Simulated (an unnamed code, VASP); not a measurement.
# Cross-check of In2Se3 (P6_1) between VASP and the unnamed code, part 2 of 2

Aim: how closely do two programs agree when they are given the same cell, functional and k mesh? Of the first pair: The structure shown is the start of the unnamed-code relaxation below; VASP solves that cell, so the two are compared at the walk's first step.

VASP 6.6.1 and the unnamed code.

So far: The structure; the unnamed code: relaxation, PBE.

## (3) VASP: single point, PBE, start cell, pair 1

Level of this step: PBE; plane waves and PAW (In_d, Se) (VASP).

The same cell, functional, mesh and smearing now go to VASP, with its own data sets.

Lines of VASP's logs that name or quote its potential files are left out.

File INCAR:

```
SYSTEM = In2Se3
PREC = Accurate
ENCUT = 400
EDIFF = 1E-06
NELM = 120
ISMEAR = -1
SIGMA = 0.01
LREAL = .FALSE.
ALGO = Normal
GGA = PE
NBANDS = 156
LORBIT = 11
LWAVE = .FALSE.
LCHARG = .FALSE.
ISIF = 2
LASPH = .TRUE.
GGA_COMPAT = .FALSE.
EFERMI = MIDGAP
KPAR = 4
```

File POSCAR:

```
In2Se3
1.0
    7.2735710000      0.0000000000      0.0000000000
   -3.6367850000      6.2990970000      0.0000000000
    0.0000000000      0.0000000000     19.5425400000
In Se
12 18
Direct
    0.3295275790      0.9866671366      0.0004104891
    0.0133328162      0.3428605719      0.3337438225
    0.0081916604      0.6967081155      0.4719179800
    0.9918082021      0.3032918845      0.9719179800
    0.9866670463      0.6571394281      0.8337438225
    0.3428605327      0.3295277085      0.1670771558
    0.6571394673      0.6704722915      0.6670771558
    0.6704722835      0.0133328634      0.5004104891
    0.3114834888      0.0081916503      0.6385846466
    0.3032918284      0.3114835349      0.8052513133
    0.6885163737      0.9918083497      0.1385846466
    0.6967081716      0.6885164651      0.3052513133
    0.6901159524      0.0342911055      0.6354609994
    0.6377421357      0.6676761764      0.4534988287
    0.9330513944      0.2781309766      0.8266277055
    0.9700660486      0.6377422034      0.6201654954
    0.3441752124      0.3098840993      0.3021276661
    0.0669484682      0.7218690234      0.3266277055
    0.9657088352      0.6558247952      0.9687943328
    0.6676762245      0.0299339731      0.2868321620
    0.3098840476      0.9657088945      0.1354609994
    0.2781308946      0.3450794614      0.6599610388
    0.6549204998      0.9330515152      0.9932943722
    0.3450795002      0.0669484848      0.4932943722
    0.6558246501      0.6901159007      0.8021276661
    0.3323237755      0.9700660269      0.7868321620
    0.7218689679      0.6549205386      0.1599610388
    0.3622577269      0.3323238236      0.9534988287
    0.0299339514      0.3622577966      0.1201654954
    0.0342911648      0.3441752048      0.4687943328
```

File KPOINTS:

```
Automatic mesh
0
Gamma
4 4 2
0 0 0
```

PAW data sets: In_d and Se (PBE family, release 64).

Launch:

```
mpirun -np 4 vasp_std
```

Numbers of over 12 decimals in the logs are rounded to 6 here.

Log:

```text
[banner, memory and clock lines left out]
running    4 mpi-ranks, on    1 nodes
 distrk:  each k-point on    1 cores,    4 groups
 distr:  one band on    1 cores,    1 groups

 POSCAR found type information on POSCAR InSe
 POSCAR found :  2 types and      30 ions
|                                                                             |
|               ----> ADVICE to this user running VASP <----                  |
|                                                                             |
|     You have a (more or less) 'large supercell' and for larger cells it     |
|     might be more efficient to use real-space projection operators.         |
|     Therefore, try LREAL= Auto in the INCAR file.                           |
|     Mind: For very accurate calculation, you might also keep the            |
|     reciprocal projection scheme (i.e. LREAL=.FALSE.).                      |
|                                                                             |

 LDA part: xc-table for (Slater+PW92), standard interpolation
 POSCAR, INCAR and KPOINTS ok, starting setup
 FFT: planning ... GRIDC
 FFT: planning ... GRID_SOFT
 FFT: planning ... GRID
 WAVECAR not read
 entering main loop
       N       E                     dE             d eps       ncg     rms          rms(c)
DAV:   1     0.263044829511E+04    0.26304E+04   -0.96283E+04  2512   0.149E+03
DAV:   2     0.374718478515E+03   -0.22557E+04   -0.21927E+04  2568   0.412E+02
DAV:   3    -0.731119632008E+02   -0.44783E+03   -0.43079E+03  2912   0.204E+02
DAV:   4    -0.112332083673E+03   -0.39220E+02   -0.38688E+02  3016   0.577E+01
DAV:   5    -0.113809496393E+03   -0.14774E+01   -0.14705E+01  3088   0.111E+01    0.206E+01
DAV:   6    -0.109681237247E+03    0.41283E+01   -0.75712E+00  3384   0.221E+01    0.116E+01
DAV:   7    -0.109518704645E+03    0.16253E+00   -0.51212E+00  3768   0.803E+00    0.274E+00
DAV:   8    -0.109486191737E+03    0.32513E-01   -0.91489E-01  3528   0.539E+00    0.205E+00
DAV:   9    -0.109500681774E+03   -0.14490E-01   -0.81421E-02  3080   0.703E-01    0.125E+00
DAV:  10    -0.109498130750E+03    0.25510E-02   -0.36626E-02  3352   0.127E+00    0.510E-01
DAV:  11    -0.109500543593E+03   -0.24128E-02   -0.84211E-03  2872   0.306E-01    0.172E-01
DAV:  12    -0.109500839090E+03   -0.29550E-03   -0.59676E-04  3904   0.685E-02    0.110E-01
DAV:  13    -0.109500891213E+03   -0.52124E-04   -0.84817E-05  3168   0.298E-02    0.282E-02
DAV:  14    -0.109500903931E+03   -0.12717E-04   -0.21532E-05  3272   0.183E-02    0.157E-02
DAV:  15    -0.109500907275E+03   -0.33449E-05   -0.54871E-06  2256   0.786E-03    0.114E-02
DAV:  16    -0.109500907751E+03   -0.47554E-06   -0.10462E-06  1568   0.406E-03
   1 F= -.10950091E+03 E0= -.10950091E+03  d E =0.000000E+00
```

Parts of OUTCAR (step 3):

```text
ion  position               nearest neighbor table
   1  0.330  0.987  0.000-  28 2.57  23 2.59  19 2.61  21 2.64  11 3.74
   2  0.013  0.343  0.334-  20 2.57  18 2.59  17 2.61  30 2.64   3 3.74
   3  0.008  0.697  0.472-  24 2.61  14 2.62  30 2.66  18 2.86  16 2.92   2 3.74  12 3.95   9 3.95

  LATTYP: Found a hexagonal cell.
 ALAT       =     7.2735710000
 C/A-ratio  =     2.6867875491

 Subroutine GETGRP returns: Found  6 space group operations
 (whereof  1 operations were pure point group operations)

The static configuration has the point symmetry C_1 .
 The point group associated with its full space group is C_6 .

 Found      8 irreducible k-points:

   k-points           NKPTS =      8   k-points in BZ     NKDIM =      8   number of bands    NBANDS=    156

   dimension x,y,z NGX =    48 NGY =   48 NGZ =  128
   dimension x,y,z NGXF=    96 NGYF=   96 NGZF=  256

   ENCUT  =  400.0 eV  29.40 Ry    5.42 a.u.  11.86 11.86 31.87*2*pi/ulx,y,z

   NELECT =     264.0000    total number of electrons

 k-points in reciprocal lattice and weights: Automatic mesh
   0.00000000  0.00000000  0.00000000       0.031
   0.25000000  0.00000000  0.00000000       0.188
   0.50000000  0.00000000  0.00000000       0.094
   0.25000000  0.25000000  0.00000000       0.188
   0.00000000  0.00000000  0.50000000       0.031
   0.25000000  0.00000000  0.50000000       0.188
   0.50000000  0.00000000  0.50000000       0.094
   0.25000000  0.25000000  0.50000000       0.188

 average (electrostatic) potential at core
       1 -97.9827       2 -97.9827       3 -97.9482       4 -97.9482       5 -97.9827
       6 -97.9827       7 -97.9827       8 -97.9827       9 -97.9482      10 -97.9482
      11 -97.9482      12 -97.9482      13 -54.7730      14 -54.5745      15 -54.5345
      16 -54.5745      17 -54.7730      18 -54.5345      19 -54.7731      20 -54.5745
      21 -54.7730      22 -54.5345      23 -54.5345      24 -54.5345      25 -54.7730
      26 -54.5745      27 -54.5345      28 -54.5745      29 -54.5745      30 -54.7731

 E-fermi :   3.2713

 k-point     1 :       0.0000    0.0000    0.0000
  band No.  band energies     occupation
    ...
    128       2.4076      2.00000
    129       2.5576      2.00000
    130       2.5576      2.00000
    131       2.5778      2.00000
    132       2.7192      2.00000
    133       3.8233      0.00000
    134       4.5399      0.00000
    135       4.6589      0.00000
    136       4.6589      0.00000
    137       4.8139      0.00000
    ...

 k-point     2 :       0.2500    0.0000    0.0000
  band No.  band energies     occupation
    ...
    128       2.4010      2.00000
    129       2.4749      2.00000
    130       2.5091      2.00000
    131       2.5586      2.00000
    132       2.6147      2.00000
    133       4.7332      0.00000
    134       4.8488      0.00000
    135       5.0080      0.00000
    136       5.0842      0.00000
    137       5.1886      0.00000
    ...

 k-point     3 :       0.5000    0.0000    0.0000
  band No.  band energies     occupation
    ...
    128       2.4160      2.00000
    129       2.4453      2.00000
    130       2.4653      2.00000
    131       2.4848      2.00000
    132       2.4875      2.00000
    133       4.7502      0.00000
    134       4.8283      0.00000
    135       5.0047      0.00000
    136       5.0324      0.00000
    137       5.1467      0.00000
    ...

  Total        9.8311312      9.8311304      8.2615487      0.0000019     -0.0000000     -0.0000000
  in kB       17.5916707     17.5916692     14.7830846      0.0000034     -0.0000000     -0.0000000
  external PRESSURE =      16.6554748 kB  Pullay stress =       0.0000000 kB

  energy-cutoff  :      400.00
  volume of cell :      895.38
      direct lattice vectors                 reciprocal lattice vectors
     7.273571000  0.000000000  0.000000000     0.137484050  0.079376446  0.000000000
    -3.636785000  6.299097000  0.000000000     0.000000000  0.158752913  0.000000000
     0.000000000  0.000000000 19.542540000     0.000000000  0.000000000  0.051170421

 POSITION                                       TOTAL-FORCE (eV/Angst)
 -----------------------------------------------------------------------------------
     -1.19145      6.21511      0.00802         0.001349      0.037417     -0.032230
     -1.14993      2.15971      6.52220        -0.033078     -0.017540     -0.032230
     -2.47420      4.38863      9.22248        -0.025178     -0.007362      0.015411
      6.11098      1.91046     18.99375         0.025178      0.007362      0.015411
      4.78672      4.13939     16.29347         0.033078      0.017540     -0.032230
      1.29540      2.07573      3.26511        -0.031729      0.019877     -0.032230
      2.34139      4.22337     13.03638         0.031729     -0.019877     -0.032230
      4.82824      0.08398      9.77929        -0.001349     -0.037417     -0.032230
      2.23581      0.05160     12.47957        -0.006214     -0.025486      0.015411
      1.07322      1.96207     15.73666         0.018964     -0.018124      0.015411
      1.40098      6.24750      2.70830         0.006214      0.025486      0.015411
      2.56357      4.33703      5.96539        -0.018964      0.018124      0.015411
      4.89490      0.21600     12.41852         0.076672      0.186445      0.116256
      2.21047      4.20576      8.86252        -0.092925     -0.176459     -0.043483
      5.77511      1.75197     16.15440        -0.099166     -0.198390     -0.055953
      4.73651      4.01720     12.11961         0.106355     -0.168705     -0.043483
      1.37640      1.95199      5.90434         0.123131     -0.159622      0.116256
     -2.13833      4.54712      6.38313         0.099166      0.198390     -0.055953
      4.63906      4.13110     18.93270        -0.199802     -0.026823      0.116256
      4.74753      0.18856      5.60543        -0.199280     -0.007754     -0.043483
     -1.25811      6.08309      2.64725        -0.076672     -0.186445      0.116256
      0.76803      2.17369     12.89731        -0.221393     -0.013315     -0.055953
      1.37030      5.87738     19.41150         0.122228     -0.185075     -0.055953
      2.26648      0.42171      9.64023        -0.122228      0.185075     -0.055953
      2.26038      4.34711     15.67561        -0.123131      0.159622      0.116256
     -1.11074      6.11054     15.37670         0.199280      0.007754     -0.043483
      2.86876      4.12541      3.12604         0.221393      0.013315     -0.055953
      1.42632      2.09334     18.63379         0.092925      0.176459     -0.043483
     -1.09973      2.28190      2.34834        -0.106355      0.168705     -0.043483
     -1.00227      2.16799      9.16143         0.199802      0.026823      0.116256
 -----------------------------------------------------------------------------------
    total drift:                                0.001133      0.000949     -0.000815

  FREE ENERGIE OF THE ION-ELECTRON SYSTEM (eV)
  ---------------------------------------------------
  free  energy   TOTEN  =      -109.5009077510 eV

  energy  without entropy=     -109.5009077510  energy(sigma->0) =     -109.50090775

 total charge
# of ion       s       p       d       tot
------------------------------------------
    1        0.814   0.672   9.914  11.399
    2        0.814   0.672   9.914  11.399
    3        0.792   0.613   9.915  11.319
    4        0.792   0.613   9.915  11.319
    5        0.814   0.672   9.914  11.399
    6        0.814   0.672   9.914  11.399
    7        0.814   0.672   9.914  11.399
    8        0.814   0.672   9.914  11.399
    9        0.792   0.613   9.915  11.319
   10        0.792   0.613   9.915  11.319
   11        0.792   0.613   9.915  11.319
   12        0.792   0.613   9.915  11.319
   13        1.473   2.343   0.023   3.838
   14        1.470   2.339   0.020   3.829
   15        1.474   2.335   0.021   3.829
   16        1.470   2.339   0.020   3.829
   17        1.473   2.343   0.023   3.838
   18        1.474   2.335   0.021   3.829
   19        1.473   2.343   0.023   3.838
   20        1.470   2.339   0.020   3.829
   21        1.473   2.343   0.023   3.838
   22        1.474   2.335   0.021   3.829
   23        1.474   2.335   0.021   3.829
   24        1.474   2.335   0.021   3.829
   25        1.473   2.343   0.023   3.838
   26        1.470   2.339   0.020   3.829
   27        1.474   2.335   0.021   3.829
   28        1.470   2.339   0.020   3.829
   29        1.470   2.339   0.020   3.829
   30        1.473   2.343   0.023   3.838
--------------------------------------------------
tot         36.139  49.807 119.350 205.296

[... 3 further parts left out ...]
```

The run ends at a pressure of 1.67 GPa, with forces up to 0.23 eV/Å.

## (4) Differences

Known differences besides the potentials themselves: the data sets hold 444 valence electrons in the unnamed code (on its default PAW (the set named soft_2) files) and 264 in VASP; the cutoff is 420 eV in the unnamed code and 400 eV in VASP. Total energies have different zeros and are not compared.

Forces on 10 of the 30 atoms, those with the largest forces and the largest differences (eV/Å; atoms numbered as in POSCAR):

```tsv
atom	unnamed code x, y, z	VASP x, y, z
Se13	0.074, 0.179, 0.110	0.077, 0.186, 0.116
Se15	-0.094, -0.189, -0.053	-0.099, -0.198, -0.056
Se17	0.118, -0.153, 0.110	0.123, -0.160, 0.116
Se18	0.094, 0.189, -0.053	0.099, 0.198, -0.056
Se19	-0.192, -0.026, 0.110	-0.200, -0.027, 0.116
Se21	-0.074, -0.179, 0.110	-0.077, -0.186, 0.116
Se23	0.117, -0.176, -0.053	0.122, -0.185, -0.056
Se24	-0.117, 0.176, -0.053	-0.122, 0.185, -0.056
Se25	-0.118, 0.153, 0.110	-0.123, 0.160, 0.116
Se30	0.192, 0.026, 0.110	0.200, 0.027, 0.116
```

The forces differ by 4.6 meV/Å r.m.s., which is 4.6 % of the r.m.s. force of 0.101 eV/Å (both taken over all components).

## (5) the unnamed code: relaxation, PBE

This run makes the geometry at which the two programs are then compared. The cell compared in this pair holds 933.04 Å³, against 895.38 Å³ for the pair before.

The structure compared here is the end of the unnamed-code relaxation.

This is the run of step 2 again, met here at its other cell.

## (6) VASP: single point, PBE, relaxed cell, pair 2

The same cell, functional, mesh and smearing now go to VASP, with its own data sets.

Edit INCAR of step 3 so:

```diff
@@ -2,3 +2,3 @@
 PREC = Accurate
-ENCUT = 400
+ENCUT = 500
 EDIFF = 1E-06
```

File POSCAR:

```
In2Se3
1.0
    7.3518272039     -0.0000000292      0.0000000000
   -3.6759135767      6.3668691374      0.0000000000
    0.0000000000      0.0000000000     19.9333935733
In Se
12 18
Direct
    0.3388943569      0.9891823799      0.0011936861
    0.0108176201      0.3497119770      0.3345270194
    0.9982186791      0.6972341166      0.4716467757
    0.0017813209      0.3027658834      0.9716467757
    0.9891823799      0.6502880230      0.8345270194
    0.3497119770      0.3388943569      0.1678603528
    0.6502880230      0.6611056431      0.6678603528
    0.6611056431      0.0108176201      0.5011936861
    0.3009845625      0.9982186791      0.6383134424
    0.3027658834      0.3009845625      0.8049801091
    0.6990154375      0.0017813209      0.1383134424
    0.6972341166      0.6990154375      0.3049801091
    0.6800369799      0.0237682113      0.6350475060
    0.6298710738      0.6702572009      0.4510122603
    0.9345546857      0.2704360459      0.8290157619
    0.9596138729      0.6298710738      0.6176789269
    0.3437312314      0.3199630201      0.3017141727
    0.0654453143      0.7295639541      0.3290157619
    0.9762317887      0.6562687686      0.9683808393
    0.6702572009      0.0403861271      0.2843455936
    0.3199630201      0.9762317887      0.1350475060
    0.2704360459      0.3358813601      0.6623490952
    0.6641186399      0.9345546857      0.9956824286
    0.3358813601      0.0654453143      0.4956824286
    0.6562687686      0.6800369799      0.8017141727
    0.3297427991      0.9596138729      0.7843455936
    0.7295639541      0.6641186399      0.1623490952
    0.3701289262      0.3297427991      0.9510122603
    0.0403861271      0.3701289262      0.1176789269
    0.0237682113      0.3437312314      0.4683808393
```

KPOINTS is that of step 3.

Launch:

```
mpirun -np 4 vasp_std
```

Log:

```text
[banner, memory and clock lines left out]
running    4 mpi-ranks, on    1 nodes
[...]
[... a notice as in an earlier step ...]

 LDA part: xc-table for (Slater+PW92), standard interpolation
 POSCAR, INCAR and KPOINTS ok, starting setup
[...]
entering main loop
       N       E                     dE             d eps       ncg     rms          rms(c)
DAV:   1     0.285037802983E+04    0.28504E+04   -0.10770E+05  2496   0.172E+03
DAV:   2     0.449685225339E+03   -0.24007E+04   -0.23391E+04  2504   0.451E+02
DAV:   3    -0.625340460202E+02   -0.51222E+03   -0.49076E+03  2936   0.218E+02
DAV:   4    -0.112164034666E+03   -0.49630E+02   -0.48944E+02  3040   0.638E+01
[...]
DAV:  15    -0.109686132940E+03   -0.30594E-05   -0.41661E-06  2216   0.572E-03    0.133E-02
DAV:  16    -0.109686134613E+03   -0.16735E-05   -0.88148E-07  1616   0.514E-03    0.383E-03
DAV:  17    -0.109686135203E+03   -0.59005E-06   -0.72835E-07  1584   0.427E-03
   1 F= -.10968614E+03 E0= -.10968614E+03  d E =0.000000E+00
```

From OUTCAR (step 6):

```text
  Total        0.2443376      0.2443376      0.2006868      0.0000010     -0.0000000      0.0000000
  in kB        0.4195642      0.4195642      0.3446092      0.0000017     -0.0000000      0.0000000
  external PRESSURE =       0.3945792 kB  Pullay stress =       0.0000000 kB

 POSITION                                       TOTAL-FORCE (eV/Angst)
 -----------------------------------------------------------------------------------
     -1.14466      6.29799      0.02379        -0.000921      0.004758     -0.001649
     -1.20598      2.22657      6.66826        -0.003660     -0.003176     -0.001649
      4.77576      4.43920      9.40152        -0.003324     -0.004356      0.004927
     -1.09985      1.92767     19.36822         0.003324      0.004356      0.004927
      4.88190      4.14030     16.63496         0.003660      0.003176     -0.001649
      1.32528      2.15770      3.34603        -0.004581      0.001582     -0.001649
      2.35064      4.20917     13.31272         0.004581     -0.001582     -0.001649
      4.82057      0.06887      9.99049         0.000921     -0.004758     -0.001649
     -1.45658      6.35553     12.72375         0.002110     -0.005056      0.004927
      1.11949      1.91633     16.04599         0.005434     -0.000701      0.004927
      5.13249      0.01134      2.75706        -0.002110      0.005056      0.004927
      2.55642      4.45054      6.07929        -0.005434      0.000701      0.004927
      4.91214      0.15133     12.65865         0.003111      0.009211      0.001128
      2.16690      4.26744      8.99020        -0.002535     -0.004913     -0.001480
[...]
-----------------------------------------------------------------------------------
    total drift:                                0.000000     -0.000000     -0.003134

  FREE ENERGIE OF THE ION-ELECTRON SYSTEM (eV)
  ---------------------------------------------------
  free  energy   TOTEN  =      -109.6861352031 eV

  energy  without entropy=     -109.6861352031  energy(sigma->0) =     -109.68613520

[... 1 part as in an earlier step ...]

[... 2 further parts left out ...]
[key lines of the parts left out:]
E-fermi :   2.8430
```

The run ends at a pressure of 0.04 GPa, with forces up to 0.014 eV/Å.

## (7) Side by side

What differs besides the data sets and the points named for the pairs above, as far as they apply: the data sets hold 444 valence electrons in the unnamed code (on its default PAW (the set named soft_2) files) and 264 in VASP; the cutoff is 420 eV in the unnamed code and 500 eV in VASP; the unnamed code's pressure holds a Pulay correction, VASP's none. Total energies have different zeros and are not compared.

The two programs side by side:

```tsv
quantity	unnamed code	VASP	difference
pressure (GPa)	0.00	0.04	-0.04
gap on the k mesh (eV)	1.070	1.063	+0.007
```

The largest component of a force difference here is 9 meV/Å. A gap on the mesh is an upper bound, since the band edges may lie between its points.

## (8) Outcome

```yaml
r_m_s_force_difference_single_point_pbe_start_cell_pair_1: 4.6 meV/Å
difference_in_gap_on_the_k_mesh_single_point_pbe_relaxed_cell_pair_2: 0.0068 eV
```

What this shows: The r.m.s. force difference is 4.6 meV/Å (single point, PBE, start cell, pair 1), within the 12 meV/Å picked in this series as the mark of a large difference. The data sets hold unlike numbers of valence electrons (444 in the unnamed code and 264 in VASP), so part of the differences may come from the potentials. How closely two codes agree says nothing of how well the functional describes the real material.

[Lines on the potential files, build, host, timing and source positions are cut from VASP's logs without a mark.]

[Logs are printed without paths, hosts, clocks, repeated set-up lines and the standing remarks that a program may print on its own settings, such as how far it seeks lower states.]

[Hosts, paths, dates, database ids (printed as entryN), source tags and the programs' standing remarks are cut or masked in the printed files.]

[VASP runs that did not converge can be left out without a line of their own.]
